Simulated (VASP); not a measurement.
# IrAu (P4/nmm) in VASP: further runs

Runs on IrAu. Level: PBEsol. Tasks: single point.

Everything below comes from runs of VASP 6.6.1. Logs are shortened: lines on timing, memory, paths and dates and some standing lists are left out, and cuts for length are marked.

**1. The cell of the first run**

Symmetry: P4/nmm, No. 129, tetragonal system. Conventional cell: a = 3.182 Å, b = 3.182 Å, c = 6.304 Å, α = 90.00°, β = 90.00°, γ = 90.00°. Within 3.6 Å of Ir (site symmetry 4mm) lie 6 Au at 2.59 to 3.51 Å and 8 Ir at 2.72 to 3.18 Å. Within 3.6 Å of Au (site symmetry 4mm) lie 6 Ir at 2.59 to 3.51 Å and 8 Au at 3.17 to 3.18 Å.

**2. Single point, PBEsol (Hf replaced by Ir, lengths x 0.934, strained)**

File INCAR:

```
  PREC = Accurate
  ENCUT = 500
  EDIFF = 1E-6
  ISMEAR = 0
  SIGMA = 0.1
  LREAL = False
  LASPH = True
  NELM = 120
  ALGO = Normal
  ISIF = 2
  LWAVE = False
  LCHARG = False
  GGA = PS
  NBANDS = 28
  GGA_COMPAT = False
```

File KPOINTS:

```
Automatic mesh
0
Gamma
  6 6 4
```

File POSCAR:

```
IrAu
1.0
    3.1817033290      0.0000000000      0.0000000000
    0.0000000000      3.1817033290      0.0000000000
    0.0000000000      0.0000000000      6.3038698407
Ir Au
2 2
Direct
    0.0000000000      0.5000000000      0.8792965622
    0.5000000000      0.0000000000      0.1207034378
    0.0000000000      0.5000000000      0.3228458970
    0.5000000000      0.0000000000      0.6771541030
```

Potentials or basis: VASP PAW PBE potentials, release 64 (Ir, Au).

Command:

```sh
> cat potpaw_PBE.64/Ir/POTCAR potpaw_PBE.64/Au/POTCAR > POTCAR
> mpirun -np 1 vasp_std > vasp.out
```

OUTCAR:

```text
PREC = Accurate
   ENCUT = 500
   EDIFF = 1E-6
   ISMEAR = 0
   LREAL = False
   LASPH = True
   NELM = 120
   ISIF = 2
   GGA = PS

 ion  position               nearest neighbor table
   1  0.000  0.500  0.879-   4 2.59   4 2.59   4 2.59   4 2.59   2 2.72   2 2.72   2 2.72   2 2.72
                             3 2.80   3 3.51
   2  0.500  0.000  0.121-   3 2.59   3 2.59   3 2.59   3 2.59   1 2.72   1 2.72   1 2.72   1 2.72
                             4 2.80   4 3.51
   3  0.000  0.500  0.323-   2 2.59   2 2.59   2 2.59   2 2.59   1 2.80   4 3.17   4 3.17   4 3.17
                             4 3.17   1 3.51
   4  0.500  0.000  0.677-   1 2.59   1 2.59   1 2.59   1 2.59   2 2.80   3 3.17   3 3.17   3 3.17
                             3 3.17   2 3.51

  LATTYP: Found a simple tetragonal cell.
 ALAT       =     3.1817033290
 C/A-ratio  =     1.9812877534

  Lattice vectors:

 A1 = (   3.1817033290,   0.0000000000,   0.0000000000)
 A2 = (   0.0000000000,   3.1817033290,   0.0000000000)
 A3 = (   0.0000000000,   0.0000000000,   6.3038698407)

Analysis of symmetry for initial positions (statically):
=====================================================================
 Subroutine PRICEL returns:
 Original cell was already a primitive cell.

 Routine SETGRP: Setting up the symmetry group for a
 simple tetragonal supercell.

 Subroutine GETGRP returns: Found 16 space group operations
 (whereof  8 operations were pure point group operations)
 out of a pool of 16 trial point group operations.

The static configuration has the point symmetry D_2d.
 The point group associated with its full space group is D_4h.

Analysis of symmetry for dynamics (positions and initial velocities):
=====================================================================
 Subroutine PRICEL returns:
 Original cell was already a primitive cell.

 Routine SETGRP: Setting up the symmetry group for a
 simple tetragonal supercell.

 Subroutine GETGRP returns: Found 16 space group operations
 (whereof  8 operations were pure point group operations)
 out of a pool of 16 trial point group operations.

The dynamic configuration has the point symmetry D_2d.
 The point group associated with its full space group is D_4h.

 Subroutine INISYM returns: Found 16 space group operations
 (whereof  8 operations are pure point group operations),
 and found     1 'primitive' translations

----------------------------------------------------------------------------------------

                                     Primitive cell

  volume of cell :      63.8156

  direct lattice vectors                    reciprocal lattice vectors
     3.181703329  0.000000000  0.000000000     0.314297059  0.000000000  0.000000000
     0.000000000  3.181703329  0.000000000     0.000000000  0.314297059  0.000000000
     0.000000000  0.000000000  6.303869841     0.000000000  0.000000000  0.158632717

  length of vectors
     3.181703329  3.181703329  6.303869841     0.314297059  0.314297059  0.158632717

  position of ions in fractional coordinates (direct lattice)
     0.000000000  0.500000000  0.879296562
     0.500000000  0.000000000  0.120703438
     0.000000000  0.500000000  0.322845897
     0.500000000  0.000000000  0.677154103

  ion indices of the primitive-cell ions
   primitive index   ion index
                 1           1
                 2           2
                 3           3
                 4           4

----------------------------------------------------------------------------------------

 KPOINTS: Automatic mesh

Automatic generation of k-mesh.
 Grid dimensions read from file:
 generate k-points for:    6    6    4

 Generating k-lattice:

  Cartesian coordinates                     Fractional coordinates (reciprocal lattice)
     0.052382843  0.000000000  0.000000000     0.166666667  0.000000000  0.000000000
     0.000000000  0.052382843  0.000000000     0.000000000  0.166666667  0.000000000
     0.000000000  0.000000000  0.039658179     0.000000000  0.000000000  0.250000000

  Length of vectors
     0.052382843  0.052382843  0.039658179

  Shift w.r.t. Gamma in fractional coordinates (k-lattice)
     0.000000000  0.000000000  0.000000000

 Subroutine IBZKPT returns following result:
 ===========================================

 Found     30 irreducible k-points:

 Following reciprocal coordinates:
            Coordinates               Weight
  0.000000  0.000000  0.000000      1.000000
  0.166667  0.000000  0.000000      4.000000
  0.333333  0.000000  0.000000      4.000000
  0.500000  0.000000  0.000000      2.000000
  0.166667  0.166667  0.000000      4.000000
  0.333333  0.166667  0.000000      8.000000
[... 16 lines left out ...]
  0.333333  0.000000  0.500000      4.000000
  0.500000  0.000000  0.500000      2.000000
 [... further k-points ...]
   k-points           NKPTS =     30   k-points in BZ     NKDIM =     30   number of bands    NBANDS=     28
   number of dos      NEDOS =    301   number of ions     NIONS =      4
   total plane-waves  NPLWV =  27648
   dimension x,y,z NGX =    24 NGY =   24 NGZ =   48
   dimension x,y,z NGXF=    48 NGYF=   48 NGZF=   96
   ions per type =               2   2
   NGX,Y,Z   is equivalent  to a cutoff of  12.54, 12.54, 12.66 a.u.
   NGXF,Y,Z  is equivalent  to a cutoff of  25.08, 25.08, 25.32 a.u.
 SYSTEM =  unknown system
   PREC   = accura    normal or accurate (medium, high low for compatibility)
   ISTART =      0    job   : 0-new  1-cont  2-samecut
   ICHARG =      2    charge: 1-file 2-atom 10-const
   ISPIN  =      1    spin polarized calculation?
   LNONCOLLINEAR =      F non collinear calculations
   LSORBIT =      F    spin-orbit coupling
   LASPH  =      T    aspherical Exc in radial PAW
   ENCUT  =  500.0 eV  36.75 Ry    6.06 a.u.   5.80  5.80 11.49*2*pi/ulx,y,z
   NELM   =    120;   NELMIN=  2; NELMDL= -5     # of ELM steps
   EDIFF  = 0.1E-05   stopping-criterion for ELM
   LREAL  =      F    real-space projection
   EDIFFG = 0.1E-04   stopping-criterion for IOM
   NSW    =      0    number of steps for IOM
   IBRION =     -1    ionic relax: 0-MD 1-quasi-New 2-CG
   NFREE  =      0    steps in history (QN), initial steepest desc. (CG)
   ISIF   =      2    stress and relaxation
   ISYM   =      2    0-nonsym 1-usesym 2-fastsym
   POTIM  = 0.5000    time-step for ionic-motion
   TEBEG  =    0.0;   TEEND  =   0.0 temperature during run
   PSTRESS=    0.0 pullay stress
   NELECT =      40.0000    total number of electrons
   NUPDOWN=      -1.0000    fix difference up-down
   EMIN   =  10.00;   EMAX   =-10.00  energy-range for DOS
   EFERMI =   0.00;   METHOD = LEGACY
   ISMEAR =     0;   SIGMA  =   0.10  broadening in eV -4-tet -1-fermi 0-gaus
   EFERMI_NEDOS =   21; number of points for ismear=-14 and -15
   IALGO  =     38    algorithm
   IMIX   =      4    mixing-type and parameters
     AMIX     =   0.40;   BMIX     =  1.00
     AMIX_MAG =   1.60;   BMIX_MAG =  1.00
  volume/ion in A,a.u.               =      15.95       107.66
  Fermi-wavevector in a.u.,A,eV,Ry     =   1.401047  2.647594 26.707311  1.962932
  Thomas-Fermi vector in A             =   2.523947
   LORBIT       =      0    0 simple, 1 ext, 2 COOP (PROOUT), +10 PAW based schemes
   GGA     = PS    functional components
   LHFCALC =     F    Hartree Fock is set to
   AEXX    =    0.0000 exact exchange contribution
   IVDW    =     0    specifies the selected vdW correction
   LEPSILON=     F    determine dielectric tensor
   LRPA    =     F    only Hartree local field effects (RPA)
 non-spin polarized calculation
 Gauss-broadening in eV      SIGMA  =   0.10
  energy-cutoff  :      500.00
  volume of cell :       63.82
 maximum number of plane-waves:      1656
 NGX is ok and might be reduce to    24
   NGX = 11   NGY = 11   NGZ = 23

 number of electron      40.0000009 magnetization

 Free energy of the ion-electron system (eV)
  ---------------------------------------------------
  ext. energy  EPLUGINS =         0.00000000
  ---------------------------------------------------
  free energy    TOTEN  =       -24.50348186 eV

  energy without entropy =      -24.48839486  energy(sigma->0) =      -24.49593836

 E-fermi :   9.1533     XC(G=0): -13.2510

 val. band max:        9.1479855387   @ k =   0.3333   0.3333   0.2500
 cond. band min:       9.1556432744   @ k =   0.5000   0.0000   0.0000
 fundamental gap:      0.0076577357
 Fermi energy:         9.1533037162

 k-point     1 :       0.0000    0.0000    0.0000
  band No.  band energies     occupation
      1      -1.0394      2.00000
      2       1.9551      2.00000
      3       2.1951      2.00000
      4       2.4181      2.00000
      5       3.1322      2.00000
      6       3.4954      2.00000
[... 20 lines left out ...]
     27      20.5071      0.00000
     28      21.9235      0.00000

 k-point     2 :       0.1667    0.0000    0.0000
  band No.  band energies     occupation
      1      -0.4850      2.00000
      2       2.2565      2.00000
      3       2.2692      2.00000
      4       2.5932      2.00000
      5       2.7408      2.00000
      6       3.7885      2.00000
[... 20 lines left out ...]
     27      20.0349      0.00000
     28      20.0815      0.00000

 k-point     3 :       0.3333    0.0000    0.0000
  band No.  band energies     occupation
      1       0.9800      2.00000
      2       1.9628      2.00000
      3       2.0549      2.00000
      4       2.8282      2.00000
      5       3.1379      2.00000
      6       3.3069      2.00000
[... 20 lines left out ...]
     27      21.0691      0.00000
     28      21.4808      0.00000

 k-point     4 :       0.5000    0.0000    0.0000
  band No.  band energies     occupation
      1       1.7105      2.00000
      2       1.7105      2.00000
      3       2.7285      2.00000
      4       2.7285      2.00000
      5       3.1758      2.00000
      6       3.1758      2.00000
[... 20 lines left out ...]
     27      22.1477      0.00000
     28      22.1477      0.00000

 k-point     5 :       0.1667    0.1667    0.0000
  band No.  band energies     occupation
      1       0.0147      2.00000
      2       2.4316      2.00000
      3       2.6441      2.00000
      4       2.7438      2.00000
      5       2.8944      2.00000
      6       3.3076      2.00000
[... 20 lines left out ...]
     27      19.2390      0.00000
     28      19.8249      0.00000

 k-point     6 :       0.3333    0.1667    0.0000
  band No.  band energies     occupation
      1       1.2602      2.00000
      2       2.3651      2.00000
      3       2.3892      2.00000
      4       3.0201      2.00000
      5       3.2958      2.00000
      6       3.4279      2.00000
[... 463 lines left out ...]
      5       2.9493      2.00000
      6       3.1614      2.00000
[... 20 lines left out ...]
     27      19.8628      0.00000
     28      19.8628      0.00000

 k-point    22 :       0.1667    0.0000    0.5000
  band No.  band energies     occupation
      1       0.1689      2.00000
      2       1.0964      2.00000
      3       2.4610      2.00000
      4       2.7502      2.00000
      5       3.1922      2.00000
      6       3.3778      2.00000
[... 20 lines left out ...]
     27      19.5587      0.00000
     28      20.2056      0.00000

 k-point    23 :       0.3333    0.0000    0.5000
  band No.  band energies     occupation
      1       1.1915      2.00000
      2       1.8669      2.00000
      3       2.5303      2.00000
      4       2.6684      2.00000
      5       3.5456      2.00000
      6       3.6132      2.00000
[... 20 lines left out ...]
     27      21.5876      0.00000
     28      21.5966      0.00000

 k-point    24 :       0.5000    0.0000    0.5000
  band No.  band energies     occupation
      1       1.9229      2.00000
      2       1.9229      2.00000
      3       2.5024      2.00000
      4       2.5024      2.00000
      5       3.5347      2.00000
      6       3.5347      2.00000
[... 20 lines left out ...]
     27      20.2513      0.00000
     28      20.2513      0.00000

 [... further k-points ...]
[... 5 lines left out ...]
  --------------------------------------------------------------------------------------
  -------------------------------------------------------------------------------------
  Total        5.4654593      5.4654593      2.7420478      0.0000000      0.0000000      0.0000000
  in kB      137.2178619    137.2178619     68.8428745      0.0000000      0.0000000      0.0000000
  external PRESSURE =     114.4261994 kB  Pullay stress =       0.0000000 kB

 VOLUME and BASIS-vectors are now :
 -----------------------------------------------------------------------------
  energy-cutoff  :      500.00
  volume of cell :       63.82
      direct lattice vectors                 reciprocal lattice vectors
     3.181703329  0.000000000  0.000000000     0.314297059  0.000000000  0.000000000
     0.000000000  3.181703329  0.000000000     0.000000000  0.314297059  0.000000000
     0.000000000  0.000000000  6.303869841     0.000000000  0.000000000  0.158632717

 POSITION                                       TOTAL-FORCE (eV/Angst)
 -----------------------------------------------------------------------------------
      0.00000      1.59085      5.54297         0.000000      0.000000      2.629442
      1.59085      0.00000      0.76090        -0.000000      0.000000     -2.629442
      0.00000      1.59085      2.03518         0.000000      0.000000      3.234170
      1.59085      0.00000      4.26869         0.000000      0.000000     -3.234170
 -----------------------------------------------------------------------------------
    total drift:                                0.000000      0.000000      0.000000

  FREE ENERGIE OF THE ION-ELECTRON SYSTEM (eV)
  ---------------------------------------------------
  free  energy   TOTEN  =       -24.5034818634 eV

  energy  without entropy=      -24.4883948552  energy(sigma->0) =      -24.49593836
```

Wall time 60 s (1 thread of AMD EPYC 7R13, shared host); peak memory 0.17 GiB.

What came out:

```
Free energy            : -24.5035 eV
Pressure               : 11.4 GPa
Largest force          : 3.234 eV/Å
Band gap on the k mesh : zero (bands 20 and 21 overlap by 0.93 eV)
```

Forces in eV/Å, atoms in the order of the input:
```
Ir   0.000  0.000  2.629
Ir   0.000  0.000 -2.629
Au   0.000  0.000  3.234
Au   0.000  0.000 -3.234
```

Caveat: the cell differs from its parent crystal (Hf replaced by Ir, lengths x 0.934, strained); the cell stands under pressure; the PAW data sets were made with another functional, which shifts forces and pressure a little; spin-orbit coupling is left out, which moves the levels of the heavy elements.

**3. Single point, PBEsol (Hf replaced by Ir, lengths x 0.934, strained)**

File INCAR:

```
PREC = Accurate
ENCUT = 520
EDIFF = 1E-7
ISMEAR = 0
SIGMA = 0.1
LREAL = False
LASPH = True
NELM = 60
ALGO = Fast
ISIF = 2
LWAVE = False
LCHARG = True
GGA = PS
LELF = True
LVHAR = True
NBANDS = 28
```

File KPOINTS:

```
Automatic mesh
0
Gamma
  14 14 8
```

POSCAR is that of step 2.

Potentials or basis: VASP PAW PBE potentials, release 64 (Ir, Au).

Command:

```sh
> cat potpaw_PBE.64/Ir/POTCAR potpaw_PBE.64/Au/POTCAR > POTCAR
> mpirun -np 1 vasp_std > vasp.out
```

Wall time 4.6 min (1 thread of Intel Xeon Platinum 8488C (Sapphire Rapids), shared host); peak memory 0.39 GiB.

The run converged. Its results:

- Free energy: -24.5231 eV
- Pressure: 11.5 GPa
- Largest force: 3.290 eV/Å
- Band gap on the k mesh: zero (bands 20 and 21 overlap by 0.94 eV)

Forces on the atoms (eV/Å):
```
Ir   0.000  0.000  2.767
Ir   0.000  0.000 -2.767
Au   0.000  0.000  3.290
Au   0.000  0.000 -3.290
```

Stress tensor (GPa, compression positive):
```
13.37  0.00  0.00
 0.00 13.37  0.00
 0.00  0.00  7.65
```

Levels at points of the mesh, in eV from the Fermi level:
| k point | band 16 | band 17 | band 18 | band 19 | band 20 | band 21 | band 22 | band 23 | band 24 | band 25 |
| --- | --- | --- | --- | --- | --- | --- | --- | --- | --- | --- |
| (0.00, 0.00, 0.00) | -2.82 | -1.26 | -0.78 | -0.02 | -0.02 | 0.35 | 0.42 | 0.95 | 7.11 | 7.11 |
| (0.50, 0.00, 0.00) | -1.67 | -0.76 | -0.76 | 0.05 | 0.05 | 0.07 | 0.07 | 1.22 | 1.22 | 5.02 |
| (0.50, 0.50, 0.00) | -0.43 | -0.42 | -0.42 | -0.25 | -0.25 | -0.08 | -0.08 | 3.73 | 3.73 | 6.49 |
| (0.00, 0.00, 0.50) | -2.69 | -1.09 | -1.00 | -0.71 | -0.63 | -0.63 | 0.85 | 3.55 | 4.26 | 9.33 |
| (0.50, 0.00, 0.50) | -1.31 | -1.29 | -1.29 | -0.32 | -0.32 | 0.91 | 0.91 | 1.05 | 1.05 | 6.71 |
| (0.50, 0.50, 0.50) | -2.52 | -0.74 | -0.74 | -0.08 | -0.08 | 2.46 | 2.46 | 3.81 | 3.81 | 5.46 |

Caveat: the cell differs from its parent crystal (Hf replaced by Ir, lengths x 0.934, strained); the cell stands under pressure; the PAW data sets were made with another functional, which shifts forces and pressure a little; spin-orbit coupling is left out, which moves the levels of the heavy elements.
